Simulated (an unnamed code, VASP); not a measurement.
## Si2Ni: VASP beside the unnamed code

Aim: how closely do two programs agree when they are given the same cell, functional and k mesh? The cell is taken from a series of runs on this material, whose earlier steps may have relaxed, scaled, displaced or heated it; both programs get it as it stands.

Method: plane waves, with VASP 6.6.1 beside it; PBEsol, in the unnamed code.

### 1. The structure

The structure is trigonal, space group R-3m (No. 166). Conventional cell: a = 3.697 Å, b = 3.697 Å, c = 9.598 Å, α = 90.00°, β = 90.00°, γ = 120.00°. Nearest to Si lie 4 Ni at 2.30 to 2.35 Å. Nearest to Ni lie 8 Si at 2.30 to 2.35 Å. Farther neighbours are not listed.

### 2. The unnamed code: zone-centre phonons, PBEsol

The unnamed code runs on its PAW soft_1 files.

Second derivatives magnify differences that forces hide, and they need a tight electronic threshold.

input.yaml

```yaml
crystal:
  lattice:
    - [0.1044153094, 2.7183651962, 2.7183651962]
    - [2.7183651962, 0.1044153094, 2.7183651962]
    - [2.7183651962, 2.7183651962, 0.1044153094]
  atoms:
    - { symbol: Si, position: [0.2450616316, 0.2450616316, 0.2450616316] }
    - { symbol: Si, position: [0.7549383684, 0.7549383684, 0.7549383684] }
    - { symbol: Ni, position: [0.0, 0.0, 0.0] }
kpoints:
  mp_grid: { grid: [16, 16, 16] }
hamiltonian:
  xc: pbesol
  pseudopotentials: { kind: paw, paw: { folder: soft_1 }, xc_functional: pbe }
scf:
  occupations: { method: methfessel_paxton, width: 0.2 }
output:
  eigenvalues: true
phonons:
  method: dfpt
```

On the command line:

```sh
> dft run input.yaml --threads 4 --pin off --max-ram 10240MiB --backend cpu --events-out ev --progress --plain --runs-dir out
```

Numbers of over 12 decimals in the logs are rounded to 6 here.

Output:

```text
Engine: dft, x86_64-unknown-linux-gnu
Pseudopotentials: kind: paw
Pseudopotential: Si, paw, valence charge 4, recommended cutoff 420 eV (normal), soft_1/Si.paw
Pseudopotential: Ni, paw, valence charge 18, recommended cutoff 420 eV (normal), soft_1/Ni.paw
Functional definition: PBEsol
  exchange = pbesol_x
  correlation = pbesol_c
Crystal: 3 atoms, lattice volume = 37.861 Å³
Basis set: ecut = 420 eV, 749 PW (Γ), exchange–correlation on 54×54×54 points (8 copies of the dense FFT grid, shifted against one another)
Bands: 17, of which v1, the nominal top of the filled ones, is band 13 counted from 1 (12 counted from 0)
Symmetry: 12 space group operations
k-points: 1098 of 4096 (irreducible under 2 space group operations, time reversal used)
Non-local potential: Si, projectors of the file, l = 0: 2, l = 1: 2, l = 2: 1
Non-local potential: Ni, projectors of the file, l = 0: 3, l = 1: 2, l = 2: 3, l = 3: 1
PAW form: soft (Blöchl's): semilocal exchange-correlation on the pseudo side does not see the compensation charge
PAW frozen core: Si, regenerated for the run's functional, and the local potential with it (the file was generated under x = pbe(κ = 0.804, μ = 0.219515), c = pbe(β = 0.066725))
PAW frozen core: Ni, regenerated for the run's functional, and the local potential with it (the file was generated under x = pbe(κ = 0.804, μ = 0.219515), c = pbe(β = 0.066725))
PAW one-centre angular grid: Si, 110 points (default); XC on 64 Gauss nodes
PAW one-centre angular grid: Ni, 590 points (default); XC on 64 Gauss nodes
Initial density: superposition of atomic densities (chi_scale 0.1, normalization cell, long waves kept (reshape's long-wave potential 0.00 eV rms))
Initial wavefunctions: pseudopotential atomic-orbital guess
Functional: x = pbesol(κ = 0.804, μ = 0.123457), c = pbesol(β = 0.046)
SCF iter   1: F=—  HF=-7050.085515 eV  |F-HF|=—  |Δ(HF+E_count)|=         —  Δρ=8.06e-2  dr2=3.38e0  ethr=3.10e-3  ⟨swp⟩=5.2  Hψ=95037  notcnv=0
preconditioner: auto → Kerker (q_TF=auto, 2.563 Å⁻¹)  [metal: Δε(μ)=0.038 eV  Ē_g=9.109 eV  σ=0.200 eV  W_gap=0.16  n_scr=14 (ndim 8)  ℏωp=25.6 eV  f_vac=0.000  D(μ)=0.72/eV (n_scr^D=0)]
SCF iter   2: F=—  HF=-7049.603801 eV  |F-HF|=—  |Δ(HF+E_count)|=   4.82e-1  S|Δr|=    0.00e0  Δρ=3.99e-2  dr2=1.05e0  ethr=3.10e-3  ⟨swp⟩=2.0  Hψ=31544  notcnv=0  defer=22
SCF iter   3: F=—  HF=-7049.291167 eV  |F-HF|=—  |Δ(HF+E_count)|=   3.13e-1  S|Δr|=    0.00e0  Δρ=2.27e-2  dr2=2.01e-1  ethr=3.10e-3  ⟨swp⟩=2.7  Hψ=35680  notcnv=0  defer=22
SCF iter   4: F=—  HF=-7049.259929 eV  |F-HF|=—  |Δ(HF+E_count)|=   3.12e-2  S|Δr|=    0.00e0  Δρ=8.91e-3  dr2=2.26e-2  ethr=7.73e-4  ⟨swp⟩=2.0  Hψ=31166  notcnv=0  defer=17
SCF iter   5: F=—  HF=-7049.259737 eV  |F-HF|=—  |Δ(HF+E_count)|=   1.92e-4  S|Δr|=    0.00e0  Δρ=3.77e-3  dr2=5.03e-3  ethr=8.69e-5  ⟨swp⟩=2.0  Hψ=27623  notcnv=0  defer=17
SCF iter   6: F=—  HF=-7049.259562 eV  |F-HF|=—  |Δ(HF+E_count)|=   1.75e-4  S|Δr|=    0.00e0  Δρ=1.87e-3  dr2=1.27e-3  ethr=1.93e-5  ⟨swp⟩=1.0  Hψ=18649  notcnv=0  defer=17
SCF iter   7: F=—  HF=-7049.259472 eV  |F-HF|=—  |Δ(HF+E_count)|=   8.94e-5  S|Δr|=    0.00e0  Δρ=1.95e-4  dr2=1.84e-5  ethr=4.88e-6  ⟨swp⟩=1.0  Hψ=18979  notcnv=0  defer=17
SCF iter   8: F=—  HF=-7049.259470 eV  |F-HF|=—  |Δ(HF+E_count)|=   2.20e-6  S|Δr|=    0.00e0  Δρ=2.75e-5  dr2=2.99e-7  ethr=7.09e-8  ⟨swp⟩=2.3  Hψ=27233  notcnv=0  defer=17
SCF iter   9: F=—  HF=-7049.259487 eV  |F-HF|=—  |Δ(HF+E_count)|=   1.72e-5  S|Δr|=    0.00e0  Δρ=4.89e-6  dr2=5.47e-9  ethr=1.15e-9  ⟨swp⟩=2.0  Hψ=30664  notcnv=0  defer=17
SCF iter  10: F=—  HF=-7049.259487 eV  |F-HF|=—  |Δ(HF+E_count)|=  2.35e-10  S|Δr|=    0.00e0  Δρ=8.84e-7  dr2=1.69e-10  ethr=2.10e-11  ⟨swp⟩=2.3  Hψ=31470  notcnv=0  defer=17
SCF iter  11: F=—  HF=-7049.259487 eV  |F-HF|=—  |Δ(HF+E_count)|=  1.36e-10  S|Δr|=    0.00e0  Δρ=1.89e-7  dr2=1.13e-11  ethr=1.00e-12  ⟨swp⟩=2.7  Hψ=29882  notcnv=0  defer=17
SCF iter  12: F=-7049.259487 eV  HF=-7049.259487 eV  |F-HF|=1.82e-12  |Δ(HF+E_count)|=    0.00e0  S|Δr|=    0.00e0  Δρ=3.60e-8  dr2=3.38e-13  ethr=1.00e-12  ⟨swp⟩=5.1  Hψ=78618  notcnv=0
SCF 1 converged in 12 iterations: F = -7049.259487 eV  dr2 = 3.38e-13
  greatest PAW one-centre occupation: 1.000 electrons in one spin orbital (limit 2), on the Ni atom at site 2 (counted from 0), in its partial waves of l = 1
DFPT response loops at Γ: preconditioner auto → Kerker (q_TF=auto, 2.563 Å⁻¹) (partly filled bands, converged f_vac=0.000); β = 1.00, the filter's whole step (`scf.mixing.beta` (0.50) is not read by the response loops under this deck's `scf.mixing.preconditioner`; to damp them name `kerker` or `kerker_dos`, under which they read `scf.mixing.beta`, and type it under 1.00, their step now; both keys bind the ground state too); Broyden in place of MSR1
SCF converged after 12 iterations
Stability not checked: this state was not tested for a lower state beside it, because cold or Methfessel-Paxton smearing, or corrected tetrahedra, fill the levels in a way that the test cannot read (fill_not_monotonic; see scf.lower_state_search)
Free energy (F): -7049.259487 eV
Harris-Foulkes:  -7049.259487 eV  (|F-HF|=1.82e-12)
Internal energy: -7049.259351 eV  (E = F + TS)
E sigma→0 (E₀):  -7049.259453 eV
Entropy (-TS):   -0.000136 eV (-0.045 meV/atom)
Fermi energy:    13.848794 eV
--- Per-component energies (eV) ---
  E_band       = -333.275983
  E_kinetic    = 432.478290
  E_local      = -4150.762792  (includes V_loc(G=0)·N_el)
  E_nonlocal   = -75.145308
  E_hartree    = 2151.685937
  E_xc         = -229.555048
  E_vxc        = -248.413439  (∫ρ·V_xc dr)
  E_paw        = -2614.344743  (= ΣΔE_a)
  E_vpaw       = -594.805534  (= ΣTr[D̂ρ^β])
  E_aug_tail   = 0.000888  (compensation charges beyond the density's cutoff)
  E_ewald      = -2563.876985
  E_core_change = 0.260411  (= ΣΔE_core)
  E_smearing   = -0.000136  (= −TS)
  E_closure    = -0.000000  (closes the sum)
  Σ components = -7049.259487   (vs F -7049.259487, Δ=0.00e0)
--- Band table (eV; the first three rows and the last of 1098) ---
  k-point 0: bands = [... 9 lower, 10.1108, 13.5751, 15.2122, 15.6250, 15.8131, 15.8131, 16.4132, 16.4132]
  k-point 1: bands = [... 9 lower, 10.1000, 13.5821, 14.6391, 15.0321, 15.4666, 16.1663, 16.7561, 17.2731]
  k-point 2: bands = [... 9 lower, 10.0741, 13.2086, 13.8067, 14.8404, 14.9652, 16.5581, 16.9387, 17.8603]
  k-point 1097: bands = [... 9 lower, 10.2549, 10.2549, 12.5338, 12.5338, 16.1280, 16.1280, 16.3477, 17.0680]
--- Phonons (Γ-DFPT): 2 representative perturbations + reference, on 1098 of 4096 k-points (Σ response iterations 6) ---
  k mesh reduced under 2 symmetry operations, with k and −k counted as one. Each operation leaves every solved perturbation unchanged. A smaller set is not used because it would not reduce the number of displacements times k-points to solve
  ASR residual: 1.396e-5 → 0.000e0 eV/Å²; symmetrization residual: 2.030e-6 eV/Å²
  ASR residual per site (eV/Å²): 4.04e-6 4.04e-6 1.40e-5
  Γ frequencies (cm⁻¹): 0.00 0.00 0.00 299.45 326.73 344.25 344.25 365.06 365.06
  non-analytic LO–TO correction: not included (Born effective charges unavailable; polar crystals: no LO–TO splitting at Γ)
```

It took 2 min on 4 threads of Intel Xeon at 2.50GHz (Skylake/Cascade Lake), shared host; peak memory 2.2 GiB.

The column dr2 measures how far the density is from self-consistency, as an energy; F and HF (Harris–Foulkes) agree once it is small.

(Continued in part 2 of 2.)

[Lines on the potential files, build, host, timing and source positions are cut from VASP's logs without a mark.]

[Logs are printed without paths, hosts, clocks, repeated set-up lines and the standing remarks that a program may print on its own settings, such as how far it seeks lower states.]

[Hosts, paths, dates, database ids (printed as entryN), source tags and the programs' standing remarks are cut or masked in the printed files.]

[VASP runs that did not converge can be left out without a line of their own.]
